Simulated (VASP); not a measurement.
# AgBr in VASP: a series of runs

AgBr is run at these levels: PBE; tasks: single point.

Everything below comes from runs of VASP 6.6.1. Logs are shortened: lines on timing, memory, paths and dates and some standing lists are left out, and cuts for length are marked.

## 1. The cell of the first run

It takes space group Fm-3m (No. 225, cubic). The conventional cell has a = 5.712 Å, b = 5.712 Å, c = 5.712 Å, α = 90.00°, β = 90.00°, γ = 90.00°. Within 3.8 Å of Ag (site symmetry m-3m) lie 6 Br at 2.86 Å. Br (site symmetry m-3m) has 6 Ag at 2.86 Å within 3.8 Å.

## 2. Single point, PBE (strain hydro of -0.005)

INCAR

```
ALGO = Normal
EDIFF = 1E-7
ENCUT = 520
GGA = PE
ISIF = 2
ISMEAR = 0
LASPH = True
LCHARG = False
LREAL = False
LWAVE = False
NBANDS = 16
NELM = 80
PREC = Accurate
SIGMA = 0.01
```

KPOINTS

```
k-points
0
Gamma
  6 6 6
```

POSCAR

```
AgBr
1.0
    0.0000000000      2.8557992500      2.8557992500
    2.8557992500      0.0000000000      2.8557992500
    2.8557992500      2.8557992500      0.0000000000
Ag Br
1 1
Direct
    0.0000000000      0.0000000000      0.0000000000
    0.5000000000      0.5000000000      0.5000000000
```

Potentials or basis: VASP PAW PBE potentials, release 64 (Ag, Br).

The run is started by

```console
$ cat potpaw_PBE.64/Ag/POTCAR potpaw_PBE.64/Br/POTCAR > POTCAR
$ mpirun -np 1 vasp_std > vasp.out
```

OUTCAR:

```text
EDIFF = 1E-7
   ENCUT = 520
   GGA = PE
   ISIF = 2
   ISMEAR = 0
   LASPH = True
   LREAL = False
   NELM = 80
   PREC = Accurate

 ion  position               nearest neighbor table
   1  0.000  0.000  0.000-   2 2.86   2 2.86   2 2.86   2 2.86   2 2.86   2 2.86
   2  0.500  0.500  0.500-   1 2.86   1 2.86   1 2.86   1 2.86   1 2.86   1 2.86

  LATTYP: Found a face centered cubic cell.
 ALAT       =     5.7115985000

  Lattice vectors:

 A1 = (   0.0000000000,   2.8557992500,   2.8557992500)
 A2 = (   2.8557992500,   0.0000000000,   2.8557992500)
 A3 = (   2.8557992500,   2.8557992500,   0.0000000000)

Analysis of symmetry for initial positions (statically):
=====================================================================
 Subroutine PRICEL returns:
 Original cell was already a primitive cell.

 Routine SETGRP: Setting up the symmetry group for a
 face centered cubic supercell.

 Subroutine GETGRP returns: Found 48 space group operations
 (whereof 48 operations were pure point group operations)
 out of a pool of 48 trial point group operations.

The static configuration has the point symmetry O_h .

Analysis of symmetry for dynamics (positions and initial velocities):
=====================================================================
 Subroutine PRICEL returns:
 Original cell was already a primitive cell.

 Routine SETGRP: Setting up the symmetry group for a
 face centered cubic supercell.

 Subroutine GETGRP returns: Found 48 space group operations
 (whereof 48 operations were pure point group operations)
 out of a pool of 48 trial point group operations.

The dynamic configuration has the point symmetry O_h .

 Subroutine INISYM returns: Found 48 space group operations
 (whereof 48 operations are pure point group operations),
 and found     1 'primitive' translations

----------------------------------------------------------------------------------------

                                     Primitive cell

  volume of cell :      46.5815

  direct lattice vectors                    reciprocal lattice vectors
     0.000000000  2.855799250  2.855799250    -0.175082335  0.175082335  0.175082335
     2.855799250  0.000000000  2.855799250     0.175082335 -0.175082335  0.175082335
     2.855799250  2.855799250  0.000000000     0.175082335  0.175082335 -0.175082335

  length of vectors
     4.038710031  4.038710031  4.038710031     0.303251499  0.303251499  0.303251499

  position of ions in fractional coordinates (direct lattice)
     0.000000000  0.000000000  0.000000000
     0.500000000  0.500000000  0.500000000

  ion indices of the primitive-cell ions
   primitive index   ion index
                 1           1
                 2           2

----------------------------------------------------------------------------------------

 KPOINTS: k-points

Automatic generation of k-mesh.
 Grid dimensions read from file:
 generate k-points for:    6    6    6

 Generating k-lattice:

  Cartesian coordinates                     Fractional coordinates (reciprocal lattice)
    -0.029180389  0.029180389  0.029180389     0.166666667  0.000000000  0.000000000
     0.029180389 -0.029180389  0.029180389     0.000000000  0.166666667  0.000000000
     0.029180389  0.029180389 -0.029180389     0.000000000  0.000000000  0.166666667

  Length of vectors
     0.050541917  0.050541917  0.050541917

  Shift w.r.t. Gamma in fractional coordinates (k-lattice)
     0.000000000  0.000000000  0.000000000

 Subroutine IBZKPT returns following result:
 ===========================================

 Found     16 irreducible k-points:

 Following reciprocal coordinates:
            Coordinates               Weight
  0.000000  0.000000  0.000000      1.000000
  0.166667  0.000000  0.000000      8.000000
  0.333333  0.000000  0.000000      8.000000
  0.500000  0.000000  0.000000      4.000000
  0.166667  0.166667  0.000000      6.000000
  0.333333  0.166667  0.000000     24.000000
[... 8 lines left out ...]
 -0.333333  0.333333  0.166667     24.000000
 -0.333333  0.500000  0.166667     12.000000
   k-points           NKPTS =     16   k-points in BZ     NKDIM =     16   number of bands    NBANDS=     16
   number of dos      NEDOS =    301   number of ions     NIONS =      2
   total plane-waves  NPLWV =  27000
   dimension x,y,z NGX =    30 NGY =   30 NGZ =   30
   dimension x,y,z NGXF=    60 NGYF=   60 NGZF=   60
   ions per type =               1   1
   NGX,Y,Z   is equivalent  to a cutoff of  12.35, 12.35, 12.35 a.u.
   NGXF,Y,Z  is equivalent  to a cutoff of  24.70, 24.70, 24.70 a.u.
 SYSTEM =  unknown system
   PREC   = accura    normal or accurate (medium, high low for compatibility)
   ISTART =      0    job   : 0-new  1-cont  2-samecut
   ICHARG =      2    charge: 1-file 2-atom 10-const
   ISPIN  =      1    spin polarized calculation?
   LNONCOLLINEAR =      F non collinear calculations
   LSORBIT =      F    spin-orbit coupling
   LASPH  =      T    aspherical Exc in radial PAW
   ENCUT  =  520.0 eV  38.22 Ry    6.18 a.u.   7.51  7.51  7.51*2*pi/ulx,y,z
   NELM   =     80;   NELMIN=  2; NELMDL= -5     # of ELM steps
   EDIFF  = 0.1E-06   stopping-criterion for ELM
   LREAL  =      F    real-space projection
   EDIFFG = 0.1E-05   stopping-criterion for IOM
   NSW    =      0    number of steps for IOM
   IBRION =     -1    ionic relax: 0-MD 1-quasi-New 2-CG
   NFREE  =      0    steps in history (QN), initial steepest desc. (CG)
   ISIF   =      2    stress and relaxation
   ISYM   =      2    0-nonsym 1-usesym 2-fastsym
   POTIM  = 0.5000    time-step for ionic-motion
   TEBEG  =    0.0;   TEEND  =   0.0 temperature during run
   PSTRESS=    0.0 pullay stress
   NELECT =      18.0000    total number of electrons
   NUPDOWN=      -1.0000    fix difference up-down
   EMIN   =  10.00;   EMAX   =-10.00  energy-range for DOS
   EFERMI =   0.00;   METHOD = LEGACY
   ISMEAR =     0;   SIGMA  =   0.01  broadening in eV -4-tet -1-fermi 0-gaus
   EFERMI_NEDOS =   21; number of points for ismear=-14 and -15
   IALGO  =     38    algorithm
   IMIX   =      4    mixing-type and parameters
     AMIX     =   0.40;   BMIX     =  1.00
     AMIX_MAG =   1.60;   BMIX_MAG =  1.00
  volume/ion in A,a.u.               =      23.29       157.17
  Fermi-wavevector in a.u.,A,eV,Ry     =   1.192417  2.253341 19.345542  1.421857
  Thomas-Fermi vector in A             =   2.328455
   LORBIT       =      0    0 simple, 1 ext, 2 COOP (PROOUT), +10 PAW based schemes
   GGA     = PE    functional components
   LHFCALC =     F    Hartree Fock is set to
   AEXX    =    0.0000 exact exchange contribution
   IVDW    =     0    specifies the selected vdW correction
   LEPSILON=     F    determine dielectric tensor
   LRPA    =     F    only Hartree local field effects (RPA)
 non-spin polarized calculation
 Gauss-broadening in eV      SIGMA  =   0.01
  energy-cutoff  :      520.00
  volume of cell :       46.58
 maximum number of plane-waves:      1278
   NGX = 15   NGY = 15   NGZ = 15

 number of electron      18.0000000 magnetization

 Free energy of the ion-electron system (eV)
  ---------------------------------------------------
  ext. energy  EPLUGINS =         0.00000000
  ---------------------------------------------------
  free energy    TOTEN  =        -4.96997756 eV

  energy without entropy =       -4.96997756  energy(sigma->0) =       -4.96997756

 E-fermi :   3.8856     XC(G=0):  -9.9371

 val. band max:        3.8094617096   @ k =   0.5000   0.0000   0.0000
 cond. band min:       4.4780796543   @ k =   0.0000   0.0000   0.0000
 fundamental gap:      0.6686179447
 Fermi energy:         3.8855856307

 k-point     1 :       0.0000    0.0000    0.0000
  band No.  band energies     occupation
      1     -11.3716      2.00000
      2       0.9451      2.00000
      3       0.9451      2.00000
      4       0.9451      2.00000
      5       0.9456      2.00000
      6       0.9456      2.00000
[... 8 lines left out ...]
     15      15.6614      0.00000
     16      15.6614      0.00000

 k-point     2 :       0.1667    0.0000    0.0000
  band No.  band energies     occupation
      1     -11.2625      2.00000
      2       0.2599      2.00000
      3       0.3471      2.00000
      4       0.3471      2.00000
      5       1.0216      2.00000
      6       1.0216      2.00000
[... 8 lines left out ...]
     15      14.7789      0.00000
     16      15.0707      0.00000

 k-point     3 :       0.3333    0.0000    0.0000
  band No.  band energies     occupation
      1     -11.0285      2.00000
      2      -1.0517      2.00000
      3      -0.2508      2.00000
      4      -0.2508      2.00000
      5       1.1808      2.00000
      6       1.1808      2.00000
[... 8 lines left out ...]
     15      15.8445      0.00000
     16      15.8445      0.00000

 k-point     4 :       0.5000    0.0000    0.0000
  band No.  band energies     occupation
      1     -10.9022      2.00000
      2      -1.5898      2.00000
      3      -0.4663      2.00000
      4      -0.4663      2.00000
      5       1.2638      2.00000
      6       1.2638      2.00000
[... 8 lines left out ...]
     15      17.0045      0.00000
     16      17.0045      0.00000
[... 172 lines left out ...]
 k-point    14 :       0.5000    0.3333    0.1667
  band No.  band energies     occupation
      1     -10.9222      2.00000
      2      -0.9720      2.00000
      3      -0.2490      2.00000
      4       0.0915      2.00000
      5       1.1465      2.00000
      6       1.2655      2.00000
[... 8 lines left out ...]
     15      17.7104      0.00000
     16      19.0022      0.00000

 k-point    15 :      -0.3333    0.3333    0.1667
  band No.  band energies     occupation
      1     -10.8545      2.00000
      2      -0.8741      2.00000
      3      -0.3209      2.00000
      4      -0.2829      2.00000
      5       1.2181      2.00000
      6       1.2834      2.00000
[... 8 lines left out ...]
     15      16.6475      0.00000
     16      18.5280      0.00000

 k-point    16 :      -0.3333    0.5000    0.1667
  band No.  band energies     occupation
      1     -10.8469      2.00000
      2      -0.4427      2.00000
      3      -0.2950      2.00000
      4       0.0315      2.00000
      5       1.3699      2.00000
      6       1.3719      2.00000
[... 8 lines left out ...]
     15      17.5199      0.00000
     16      18.6775      0.00000

------------------------ aborting loop because EDIFF is reached ----------------------------------------

  FORCE on cell =-STRESS in cart. coord.  units (eV):
  Direction    XX          YY          ZZ          XY          YZ          ZX
  --------------------------------------------------------------------------------------
  -------------------------------------------------------------------------------------
  Total        0.8950527      0.8950527      0.8950527      0.0000000      0.0000000      0.0000000
  in kB       30.7854957     30.7854957     30.7854957      0.0000000      0.0000000      0.0000000
  external PRESSURE =      30.7854957 kB  Pullay stress =       0.0000000 kB

 VOLUME and BASIS-vectors are now :
 -----------------------------------------------------------------------------
  energy-cutoff  :      520.00
  volume of cell :       46.58
      direct lattice vectors                 reciprocal lattice vectors
     0.000000000  2.855799250  2.855799250    -0.175082335  0.175082335  0.175082335
     2.855799250  0.000000000  2.855799250     0.175082335 -0.175082335  0.175082335
     2.855799250  2.855799250  0.000000000     0.175082335  0.175082335 -0.175082335

 POSITION                                       TOTAL-FORCE (eV/Angst)
 -----------------------------------------------------------------------------------
      0.00000      0.00000      0.00000        -0.000000     -0.000000      0.000000
      2.85580      2.85580      2.85580         0.000000      0.000000     -0.000000
 -----------------------------------------------------------------------------------
    total drift:                               -0.000000      0.000000      0.000000

  FREE ENERGIE OF THE ION-ELECTRON SYSTEM (eV)
  ---------------------------------------------------
  free  energy   TOTEN  =        -4.9699775565 eV

  energy  without entropy=       -4.9699775565  energy(sigma->0) =       -4.96997756
```

Wall time 11 s (1 thread of Intel Xeon 6975P-C, shared host); peak memory 0.17 GiB.

Results:

* Free energy: -4.9700 eV
* Pressure: 3.1 GPa
* Band gap on the k mesh: 0.67 eV, indirect (least direct gap 2.66 eV)

Caveat: the cell differs from its parent crystal (strain hydro of -0.005). A k mesh can miss the band edges.

## 3. Single point, PBE (strain zz of +0.005)

INCAR

```
SYSTEM = AgBr
ALGO = Normal ; EDIFF = 1E-6
ENCUT = 520 ; GGA = PE
ISIF = 2 ; ISMEAR = 0
LASPH = .True. ; LCHARG = .False.
LREAL = .False. ; LWAVE = .False.
NBANDS = 16 ; NELM = 60
PREC = Accurate ; SIGMA = 0.01
```

KPOINTS

```
k-points
0
Gamma
  6 6 6
  0 0 0
```

POSCAR

```
AgBr
1.0
    0.0000000000      2.8701500000      2.8845007500
    2.8701500000      0.0000000000      2.8845007500
    2.8701500000      2.8701500000      0.0000000000
Ag Br
1 1
Direct
    0.0000000000      0.0000000000      0.0000000000
    0.5000000000      0.5000000000      0.5000000000
```

Potentials or basis: VASP PAW PBE potentials, release 64 (Ag, Br).

The run is started by

```console
$ cat potpaw_PBE.64/Ag/POTCAR potpaw_PBE.64/Br/POTCAR > POTCAR
$ mpirun -np 1 vasp_std > vasp.out
```

OUTCAR:

```text
SYSTEM = AgBr
   EDIFF = 1E-6
   ENCUT = 520
   GGA = PE
   ISIF = 2
   ISMEAR = 0
   LASPH = .True.
   LREAL = .False.
   NELM = 60
   PREC = Accurate

 ion  position               nearest neighbor table
   1  0.000  0.000  0.000-   2 2.87   2 2.87   2 2.87   2 2.87   2 2.88   2 2.88
   2  0.500  0.500  0.500-   1 2.87   1 2.87   1 2.87   1 2.87   1 2.88   1 2.88

  LATTYP: Found a body centered tetragonal cell.
 ALAT       =     4.0590050560
 C/A-ratio  =     1.4212846302

  Lattice vectors:

 A1 = (  -2.8701500000,   0.0000000000,   2.8845007500)
 A2 = (   2.8701500000,   0.0000000000,   2.8845007500)
 A3 = (   0.0000000000,   2.8701500000,  -2.8845007500)

Analysis of symmetry for initial positions (statically):
=====================================================================
 Subroutine PRICEL returns:
 Original cell was already a primitive cell.

 Routine SETGRP: Setting up the symmetry group for a
 body centered tetragonal supercell.

 Subroutine GETGRP returns: Found 16 space group operations
 (whereof 16 operations were pure point group operations)
 out of a pool of 16 trial point group operations.

The static configuration has the point symmetry D_4h.

Analysis of symmetry for dynamics (positions and initial velocities):
=====================================================================
 Subroutine PRICEL returns:
 Original cell was already a primitive cell.

 Routine SETGRP: Setting up the symmetry group for a
 body centered tetragonal supercell.

 Subroutine GETGRP returns: Found 16 space group operations
 (whereof 16 operations were pure point group operations)
 out of a pool of 16 trial point group operations.

The dynamic configuration has the point symmetry D_4h.

 Subroutine INISYM returns: Found 16 space group operations
 (whereof 16 operations are pure point group operations),
[... 106 lines left out ...]
   PSTRESS=    0.0 pullay stress
   NELECT =      18.0000    total number of electrons
   NUPDOWN=      -1.0000    fix difference up-down
   EMIN   =  10.00;   EMAX   =-10.00  energy-range for DOS
   EFERMI =   0.00;   METHOD = LEGACY
   ISMEAR =     0;   SIGMA  =   0.01  broadening in eV -4-tet -1-fermi 0-gaus
   EFERMI_NEDOS =   21; number of points for ismear=-14 and -15
   IALGO  =     38    algorithm
   IMIX   =      4    mixing-type and parameters
     AMIX     =   0.40;   BMIX     =  1.00
     AMIX_MAG =   1.60;   BMIX_MAG =  1.00
  volume/ion in A,a.u.               =      23.76       160.35
  Fermi-wavevector in a.u.,A,eV,Ry     =   1.184484  2.238349 19.088993  1.403001
  Thomas-Fermi vector in A             =   2.320697
   LORBIT       =      0    0 simple, 1 ext, 2 COOP (PROOUT), +10 PAW based schemes
   GGA     = PE    functional components
   LHFCALC =     F    Hartree Fock is set to
   AEXX    =    0.0000 exact exchange contribution
   IVDW    =     0    specifies the selected vdW correction
   LEPSILON=     F    determine dielectric tensor
   LRPA    =     F    only Hartree local field effects (RPA)
 non-spin polarized calculation
 Gauss-broadening in eV      SIGMA  =   0.01
  energy-cutoff  :      520.00
  volume of cell :       47.52
 maximum number of plane-waves:      1307
   NGX = 15   NGY = 15   NGZ = 15

 number of electron      18.0000003 magnetization

 Free energy of the ion-electron system (eV)
  ---------------------------------------------------
  ext. energy  EPLUGINS =         0.00000000
  ---------------------------------------------------
  free energy    TOTEN  =        -4.98506002 eV

  energy without entropy =       -4.98506002  energy(sigma->0) =       -4.98506002

 E-fermi :   3.6472     XC(G=0):  -9.8347

 val. band max:        3.5769217435   @ k =   0.5000   0.0000   0.0000
 cond. band min:       4.2333479829   @ k =   0.0000   0.0000   0.0000
 fundamental gap:      0.6564262393
 Fermi energy:         3.6472145512

 k-point     1 :       0.0000    0.0000    0.0000
  band No.  band energies     occupation
      1     -11.4882      2.00000
      2       0.7763      2.00000
      3       0.7826      2.00000
      4       0.7856      2.00000
      5       0.7877      2.00000
      6       0.7877      2.00000
[... 433 lines left out ...]
      3      -0.1362      2.00000
      4       0.0557      2.00000
      5       0.8308      2.00000
      6       1.1467      2.00000
[... 8 lines left out ...]
     15      17.7299      0.00000
     16      18.5478      0.00000

 [... further k-points ...]
[... 5 lines left out ...]
  --------------------------------------------------------------------------------------
  -------------------------------------------------------------------------------------
  Total        0.6230621      0.6230621      0.5717716      0.0000000      0.0000000     -0.0000000
  in kB       21.0054537     21.0054537     19.2762833      0.0000000      0.0000000     -0.0000000
  external PRESSURE =      20.4290636 kB  Pullay stress =       0.0000000 kB

 VOLUME and BASIS-vectors are now :
 -----------------------------------------------------------------------------
  energy-cutoff  :      520.00
  volume of cell :       47.52
      direct lattice vectors                 reciprocal lattice vectors
     0.000000000  2.870150000  2.884500750    -0.174206923  0.174206923  0.173340222
     2.870150000  0.000000000  2.884500750     0.174206923 -0.174206923  0.173340222
     2.870150000  2.870150000  0.000000000     0.174206923  0.174206923 -0.173340222

 POSITION                                       TOTAL-FORCE (eV/Angst)
 -----------------------------------------------------------------------------------
      0.00000      0.00000      0.00000         0.000000      0.000000      0.000000
      2.87015      2.87015      2.88450        -0.000000     -0.000000     -0.000000
 -----------------------------------------------------------------------------------
    total drift:                               -0.000000      0.000000      0.000000

  FREE ENERGIE OF THE ION-ELECTRON SYSTEM (eV)
  ---------------------------------------------------
  free  energy   TOTEN  =        -4.9850600169 eV

  energy  without entropy=       -4.9850600169  energy(sigma->0) =       -4.98506002
```

stdout:

```text
POSCAR found type information on POSCAR AgBr
 POSCAR found :  2 types and       2 ions
 scaLAPACK will be used
 LDA part: xc-table for (Slater+PW92), standard interpolation
 POSCAR, INCAR and KPOINTS ok, starting setup
 FFT: planning ... GRIDC
 FFT: planning ... GRID_SOFT
 FFT: planning ... GRID
 WAVECAR not read
 entering main loop
```

It took 20 s on 1 thread of Intel Xeon 6975P-C, shared host; peak memory 0.18 GiB.

What came out:

- Free energy: -4.9851 eV
- Pressure: 2.0 GPa
- Band gap on the k mesh: 0.66 eV, indirect (least direct gap 2.58 eV)

Levels at points of the mesh, in eV from the valence-band top:
| k point | band 5 | band 6 | band 7 | band 8 | band 9 | band 10 | band 11 | band 12 | band 13 | band 14 |
| --- | --- | --- | --- | --- | --- | --- | --- | --- | --- | --- |
| (0.00, 0.00, 0.00) | -2.79 | -2.79 | -1.94 | -1.94 | -1.92 | 0.66 | 9.89 | 9.90 | 9.90 | 11.14 |
| (0.50, 0.00, 0.00) | -2.49 | -2.49 | -2.15 | -0.03 | 0.00 | 3.73 | 6.55 | 6.73 | 6.78 | 12.22 |
| (0.50, 0.50, 0.00) | -2.82 | -2.64 | -2.39 | -2.39 | -2.29 | 1.60 | 7.07 | 9.00 | 11.03 | 11.03 |
| (0.50, 0.00, 0.50) | -2.82 | -2.63 | -2.39 | -2.39 | -2.29 | 1.59 | 7.04 | 9.04 | 10.95 | 11.04 |

Caveat: the cell differs from its parent crystal (strain zz of +0.005).
